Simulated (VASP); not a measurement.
# KCaCl3 (P4/mmm) in VASP: notebook, part 2 of 2

VASP 6.6.1.

## Step 5: Single point, PBEsol

Contents of INCAR:

```
PREC = Accurate ; ENCUT = 520
EDIFF = 1E-6 ; ISMEAR = 0
SIGMA = 0.05 ; LREAL = F
LASPH = T ; NELM = 80
ALGO = Normal ; ISIF = 2
LWAVE = F ; LCHARG = F
GGA = PS ; NBANDS = 28
```

Contents of KPOINTS:

```
regular mesh
0
Gamma
  6 6 6
```

Contents of POSCAR:

```
KCaCl3
1.0
    4.6350129284      0.0000000000      0.0000000000
    0.0000000000      4.6350129284      0.0000000000
    0.0000000000      0.0000000000      6.9525193927
K Ca Cl
1 1 3
Direct
    0.0000000000      0.0000000000      0.0000000000
    0.5000000000      0.5000000000      0.5000000000
    0.0000000000      0.5000000000      0.5000000000
    0.5000000000      0.0000000000      0.5000000000
    0.5000000000      0.5000000000      0.0000000000
```

Potentials or basis: VASP PAW PBE potentials, release 64 (K_sv, Ca_sv, Cl).

On the command line:

```bash
> cat potpaw_PBE.64/K_sv/POTCAR potpaw_PBE.64/Ca_sv/POTCAR potpaw_PBE.64/Cl/POTCAR > POTCAR
> mpirun -np 1 vasp_std > vasp.out
```

OUTCAR:

```text
PREC = Accurate
   ENCUT = 520
   EDIFF = 1E-6
   ISMEAR = 0
   LREAL = F
   LASPH = T
   NELM = 80
   ISIF = 2
   GGA = PS

 ion  position               nearest neighbor table
   1  0.000  0.000  0.000-
   2  0.500  0.500  0.500-   3 2.32   4 2.32   4 2.32   3 2.32
   3  0.000  0.500  0.500-   2 2.32   2 2.32
   4  0.500  0.000  0.500-   2 2.32   2 2.32
   5  0.500  0.500  0.000-

  LATTYP: Found a simple tetragonal cell.
 ALAT       =     4.6350129284
 C/A-ratio  =     1.5000000000

  Lattice vectors:

 A1 = (   4.6350129284,   0.0000000000,   0.0000000000)
 A2 = (   0.0000000000,   4.6350129284,   0.0000000000)
 A3 = (   0.0000000000,   0.0000000000,   6.9525193927)

Analysis of symmetry for initial positions (statically):
=====================================================================
 Subroutine PRICEL returns:
 Original cell was already a primitive cell.

 Routine SETGRP: Setting up the symmetry group for a
 simple tetragonal supercell.

 Subroutine GETGRP returns: Found 16 space group operations
 (whereof 16 operations were pure point group operations)
 out of a pool of 16 trial point group operations.

The static configuration has the point symmetry D_4h.

Analysis of symmetry for dynamics (positions and initial velocities):
=====================================================================
 Subroutine PRICEL returns:
 Original cell was already a primitive cell.

 Routine SETGRP: Setting up the symmetry group for a
 simple tetragonal supercell.

 Subroutine GETGRP returns: Found 16 space group operations
 (whereof 16 operations were pure point group operations)
 out of a pool of 16 trial point group operations.

The dynamic configuration has the point symmetry D_4h.
[... 115 lines left out ...]
   PSTRESS=    0.0 pullay stress
   NELECT =      40.0000    total number of electrons
   NUPDOWN=      -1.0000    fix difference up-down
   EMIN   =  10.00;   EMAX   =-10.00  energy-range for DOS
   EFERMI =   0.00;   METHOD = LEGACY
   ISMEAR =     0;   SIGMA  =   0.05  broadening in eV -4-tet -1-fermi 0-gaus
   EFERMI_NEDOS =   21; number of points for ismear=-14 and -15
   IALGO  =     38    algorithm
   IMIX   =      4    mixing-type and parameters
     AMIX     =   0.40;   BMIX     =  1.00
     AMIX_MAG =   1.60;   BMIX_MAG =  1.00
  volume/ion in A,a.u.               =      29.87       201.59
  Fermi-wavevector in a.u.,A,eV,Ry     =   1.055229  1.994094 15.150205  1.113509
  Thomas-Fermi vector in A             =   2.190419
   LORBIT       =      0    0 simple, 1 ext, 2 COOP (PROOUT), +10 PAW based schemes
   GGA     = PS    functional components
   LHFCALC =     F    Hartree Fock is set to
   AEXX    =    0.0000 exact exchange contribution
   IVDW    =     0    specifies the selected vdW correction
   LEPSILON=     F    determine dielectric tensor
   LRPA    =     F    only Hartree local field effects (RPA)
 non-spin polarized calculation
 Gauss-broadening in eV      SIGMA  =   0.05
  energy-cutoff  :      520.00
  volume of cell :      149.36
 maximum number of plane-waves:      4057
 NGX is ok and might be reduce to    36
   NGX = 17   NGY = 17   NGZ = 25

 number of electron      40.0000017 magnetization

 Free energy of the ion-electron system (eV)
  ---------------------------------------------------
  ext. energy  EPLUGINS =         0.00000000
  ---------------------------------------------------
  free energy    TOTEN  =       -17.99745180 eV

  energy without entropy =      -17.99745180  energy(sigma->0) =      -17.99745180

 E-fermi :  -0.1104     XC(G=0):  -7.7903

 val. band max:       -0.3606209311   @ k =   0.5000   0.5000   0.5000
 cond. band min:       3.3100401354   @ k =   0.0000   0.0000   0.0000
 fundamental gap:      3.6706610665
 Fermi energy:        -0.1104229293

 k-point     1 :       0.0000    0.0000    0.0000
  band No.  band energies     occupation
      1     -38.0512      2.00000
      2     -28.9049      2.00000
      3     -19.5263      2.00000
      4     -19.5263      2.00000
      5     -19.2530      2.00000
      6     -14.4022      2.00000
[... 733 lines left out ...]
     27       7.6626      0.00000
     28       7.7296      0.00000

 [... further k-points ...]
[... 5 lines left out ...]
  --------------------------------------------------------------------------------------
  -------------------------------------------------------------------------------------
  Total       13.7061024     13.7061024     -2.9608923      0.0000000      0.0000000      0.0000000
  in kB      147.0213629    147.0213629    -31.7606286      0.0000000      0.0000000      0.0000000
  external PRESSURE =      87.4273657 kB  Pullay stress =       0.0000000 kB

 VOLUME and BASIS-vectors are now :
 -----------------------------------------------------------------------------
  energy-cutoff  :      520.00
  volume of cell :      149.36
      direct lattice vectors                 reciprocal lattice vectors
     4.635012928  0.000000000  0.000000000     0.215749129  0.000000000  0.000000000
     0.000000000  4.635012928  0.000000000     0.000000000  0.215749129  0.000000000
     0.000000000  0.000000000  6.952519393     0.000000000  0.000000000  0.143832752

 POSITION                                       TOTAL-FORCE (eV/Angst)
 -----------------------------------------------------------------------------------
      0.00000      0.00000      0.00000         0.000000      0.000000      0.000000
      2.31751      2.31751      3.47626         0.000000      0.000000      0.000000
      0.00000      2.31751      3.47626         0.000000      0.000000      0.000000
      2.31751      0.00000      3.47626         0.000000      0.000000      0.000000
      2.31751      2.31751      0.00000         0.000000      0.000000      0.000000
 -----------------------------------------------------------------------------------
    total drift:                                0.000000      0.000000      0.000000

  FREE ENERGIE OF THE ION-ELECTRON SYSTEM (eV)
  ---------------------------------------------------
  free  energy   TOTEN  =       -17.9974518018 eV

  energy  without entropy=      -17.9974518018  energy(sigma->0) =      -17.99745180
```

OSZICAR:

```text
N       E                     dE             d eps       ncg     rms          rms(c)
DAV:   1     0.342763802387E+03    0.34276E+03   -0.18562E+04  2240   0.128E+03
DAV:   2     0.884259680304E+01   -0.33392E+03   -0.32567E+03  2836   0.324E+02
DAV:   3    -0.179574583665E+02   -0.26800E+02   -0.26693E+02  3204   0.867E+01
DAV:   4    -0.189515709005E+02   -0.99411E+00   -0.99103E+00  3852   0.140E+01
DAV:   5    -0.189704720203E+02   -0.18901E-01   -0.18900E-01  3168   0.154E+00    0.606E+00
DAV:   6    -0.181759682838E+02    0.79450E+00   -0.12190E+00  2712   0.436E+00    0.407E+00
DAV:   7    -0.179962664084E+02    0.17970E+00   -0.53612E-01  2988   0.348E+00    0.195E+00
DAV:   8    -0.179970024435E+02   -0.73604E-03   -0.86115E-02  3376   0.171E+00    0.305E-01
DAV:   9    -0.179974197279E+02   -0.41728E-03   -0.86068E-03  3100   0.550E-01    0.159E-01
DAV:  10    -0.179975708831E+02   -0.15116E-03   -0.21878E-03  2940   0.269E-01    0.639E-02
DAV:  11    -0.179974804696E+02    0.90414E-04   -0.49186E-04  3336   0.112E-01    0.350E-02
DAV:  12    -0.179974459344E+02    0.34535E-04   -0.12373E-04  3280   0.623E-02    0.153E-02
DAV:  13    -0.179974501990E+02   -0.42647E-05   -0.26189E-05  3292   0.255E-02    0.461E-03
DAV:  14    -0.179974513317E+02   -0.11327E-05   -0.21123E-06  2724   0.783E-03    0.256E-03
DAV:  15    -0.179974518018E+02   -0.47014E-06   -0.48206E-07  2072   0.395E-03
   1 F= -.17997452E+02 E0= -.17997452E+02  d E =-.101921E-13
```

Run time: 4.9 min. Hardware: 1 thread of Oxide Virtual Turin-like, shared host; peak memory 0.31 GiB.

What came out:

```
Free energy            : -17.9975 eV
Pressure               : 8.7 GPa
Band gap on the k mesh : 3.67 eV (least direct gap 4.13 eV)
```

Stress tensor (GPa, compression positive):
```
14.70  0.00  0.00
 0.00 14.70  0.00
 0.00  0.00 -3.18
```

Levels at points of the mesh, in eV from the valence-band top:
```csv
k point,band 18,band 19,band 20,band 21,band 22,band 23
"(0.00, 0.00, 0.00)",-0.94,-0.46,-0.46,3.67,4.78,5.12
"(0.50, 0.00, 0.00)",-1.33,-1.03,-0.97,5.03,5.41,6.32
"(0.50, 0.50, 0.00)",-1.30,-1.23,0.00,5.71,7.03,7.15
"(0.00, 0.00, 0.50)",-1.01,-0.46,-0.46,4.79,5.17,5.37
"(0.50, 0.00, 0.50)",-1.31,-1.23,-1.14,5.57,6.20,6.65
"(0.50, 0.50, 0.50)",-1.11,-1.11,0.00,5.89,6.33,6.33
```

Caveat: the stress differs along the axes, from -3 to 15 GPa; the PAW data sets were made with another functional, which shifts forces and pressure a little.

## Step 6: Single point, PBEsol

Contents of INCAR:

```
SYSTEM = KCaCl3
PREC = Accurate
ENCUT = 520
EDIFF = 1E-6
ISMEAR = 0
SIGMA = 0.05
LREAL = .FALSE.
LASPH = .TRUE.
NELM = 80
ALGO = Normal
ISIF = 2
LWAVE = .FALSE.
LCHARG = .FALSE.
GGA = PS
NBANDS = 28
```

Contents of KPOINTS:

```
Automatic mesh
0
G
  6 6 6
  0 0 0
```

POSCAR: that of step 5 with these lines changed.

```diff
@@ -2,5 +2,5 @@
 1.0
-    4.6350129284      0.0000000000      0.0000000000
-    0.0000000000      4.6350129284      0.0000000000
-    0.0000000000      0.0000000000      6.9525193927
+    5.2201734865      0.0000000000      0.0000000000
+    0.0000000000      5.2201734865      0.0000000000
+    0.0000000000      0.0000000000      5.4811821608
 K Ca Cl
```

Potentials or basis: VASP PAW PBE potentials, release 64 (K_sv, Ca_sv, Cl).

On the command line:

```bash
> cat potpaw_PBE.64/K_sv/POTCAR potpaw_PBE.64/Ca_sv/POTCAR potpaw_PBE.64/Cl/POTCAR > POTCAR
> mpirun -np 1 vasp_std > vasp.out
```

OUTCAR:

```text
SYSTEM = KCaCl3
   PREC = Accurate
   ENCUT = 520
   EDIFF = 1E-6
   ISMEAR = 0
   LREAL = .FALSE.
   LASPH = .TRUE.
   NELM = 80
   ISIF = 2
   GGA = PS

 ion  position               nearest neighbor table
   1  0.000  0.000  0.000-
   2  0.500  0.500  0.500-   3 2.61   4 2.61   4 2.61   3 2.61   5 2.74   5 2.74
   3  0.000  0.500  0.500-   2 2.61   2 2.61
   4  0.500  0.000  0.500-   2 2.61   2 2.61
   5  0.500  0.500  0.000-   2 2.74   2 2.74

  LATTYP: Found a simple tetragonal cell.
[... 947 lines left out ...]
  --------------------------------------------------------------------------------------
  -------------------------------------------------------------------------------------
  Total        0.9450753      0.9450753     -1.3354902      0.0000000      0.0000000      0.0000000
  in kB       10.1375468     10.1375468    -14.3254140      0.0000000      0.0000000      0.0000000
  external PRESSURE =       1.9832265 kB  Pullay stress =       0.0000000 kB

 VOLUME and BASIS-vectors are now :
 -----------------------------------------------------------------------------
  energy-cutoff  :      520.00
  volume of cell :      149.36
      direct lattice vectors                 reciprocal lattice vectors
     5.220173487  0.000000000  0.000000000     0.191564515  0.000000000  0.000000000
     0.000000000  5.220173487  0.000000000     0.000000000  0.191564515  0.000000000
     0.000000000  0.000000000  5.481182161     0.000000000  0.000000000  0.182442395

 POSITION                                       TOTAL-FORCE (eV/Angst)
 -----------------------------------------------------------------------------------
      0.00000      0.00000      0.00000         0.000000      0.000000      0.000000
      2.61009      2.61009      2.74059         0.000000      0.000000      0.000000
      0.00000      2.61009      2.74059         0.000000      0.000000      0.000000
      2.61009      0.00000      2.74059         0.000000      0.000000      0.000000
      2.61009      2.61009      0.00000         0.000000      0.000000      0.000000
 -----------------------------------------------------------------------------------
    total drift:                                0.000000      0.000000     -0.000000

  FREE ENERGIE OF THE ION-ELECTRON SYSTEM (eV)
  ---------------------------------------------------
  free  energy   TOTEN  =       -20.1916988728 eV

  energy  without entropy=      -20.1916988728  energy(sigma->0) =      -20.19169887
```

OSZICAR:

```text
N       E                     dE             d eps       ncg     rms          rms(c)
DAV:   1     0.332077247534E+03    0.33208E+03   -0.18562E+04  2240   0.128E+03
DAV:   2     0.548223137390E+01   -0.32660E+03   -0.31899E+03  2816   0.323E+02
DAV:   3    -0.199068352244E+02   -0.25389E+02   -0.25303E+02  3320   0.841E+01
DAV:   4    -0.207375390344E+02   -0.83070E+00   -0.82876E+00  4012   0.133E+01
DAV:   5    -0.207583876000E+02   -0.20849E-01   -0.20847E-01  3216   0.135E+00    0.499E+00
DAV:   6    -0.203000234319E+02    0.45836E+00   -0.80479E-01  2560   0.340E+00    0.339E+00
DAV:   7    -0.201982106676E+02    0.10181E+00   -0.31745E-01  3112   0.249E+00    0.154E+00
DAV:   8    -0.201909491582E+02    0.72615E-02   -0.53477E-02  3512   0.132E+00    0.235E-01
DAV:   9    -0.201914882718E+02   -0.53911E-03   -0.43848E-03  3120   0.416E-01    0.116E-01
DAV:  10    -0.201917006589E+02   -0.21239E-03   -0.97518E-04  3032   0.177E-01    0.361E-02
DAV:  11    -0.201916934398E+02    0.72191E-05   -0.10771E-04  3348   0.602E-02    0.144E-02
DAV:  12    -0.201916982610E+02   -0.48212E-05   -0.16488E-05  3236   0.200E-02    0.466E-03
DAV:  13    -0.201916988728E+02   -0.61177E-06   -0.12564E-06  2560   0.652E-03
   1 F= -.20191699E+02 E0= -.20191699E+02  d E =-.348077E-16
```

stdout:

```text
POSCAR found type information on POSCAR K CaCl
 POSCAR found :  3 types and       5 ions
 scaLAPACK will be used
 -----------------------------------------------------------------------------
|                                                                             |
|                                                                             |
|     You enforced a specific xc type in the INCAR file but a different       |
|     I HOPE YOU KNOW WHAT YOU ARE DOING!                                     |
|                                                                             |
 -----------------------------------------------------------------------------

 LDA part: xc-table for (Slater+PW92), standard interpolation
 POSCAR, INCAR and KPOINTS ok, starting setup
 FFT: planning ... GRIDC
 FFT: planning ... GRID_SOFT
 FFT: planning ... GRID
 WAVECAR not read
 entering main loop
```

Run time: 4.3 min. Hardware: 1 thread of Oxide Virtual Turin-like, shared host; peak memory 0.3 GiB.

Results:

```yaml
Free_energy: -20.1917 eV
Pressure: 0.2 GPa
Band_gap_on_the_k_mesh: 4.69 eV (least direct gap 5.00 eV)
```

Caveat: the PAW data sets were made with another functional, which shifts forces and pressure a little. A k mesh can miss the band edges.

## Step 7: Summary

```csv
cell,gap on the mesh (eV),pressure (GPa)
"a = 5.455, b = 5.455, c = 5.019 Å, 5 atoms",4.70,0.5
"a = 5.140, b = 5.140, c = 5.654 Å, 5 atoms",4.60,0.6
"a = 6.125, b = 6.125, c = 3.981 Å, 5 atoms",2.53,14.4
"a = 4.635, b = 4.635, c = 6.953 Å, 5 atoms",3.67,8.7
"a = 5.220, b = 5.220, c = 5.481 Å, 5 atoms",4.69,0.2
```

Alike in all rows: task single point; level PBEsol; potentials or basis VASP PAW PBE potentials, release 64 (K_sv, Ca_sv, Cl); no spin polarisation; k mesh 6 × 6 × 6; cutoff (eV) 520; smearing gaussian 0.05 eV.

Caveats: the PAW data sets were made with another functional, which shifts forces and pressure a little; the stress differs along the axes, from -1 to 4 GPa (at least some runs); the stress differs along the axes, from -5 to 53 GPa (at least some runs); the stress differs along the axes, from -3 to 15 GPa (at least some runs).

Total energies depend on the potentials used, so only differences within one code and one set of settings carry meaning.
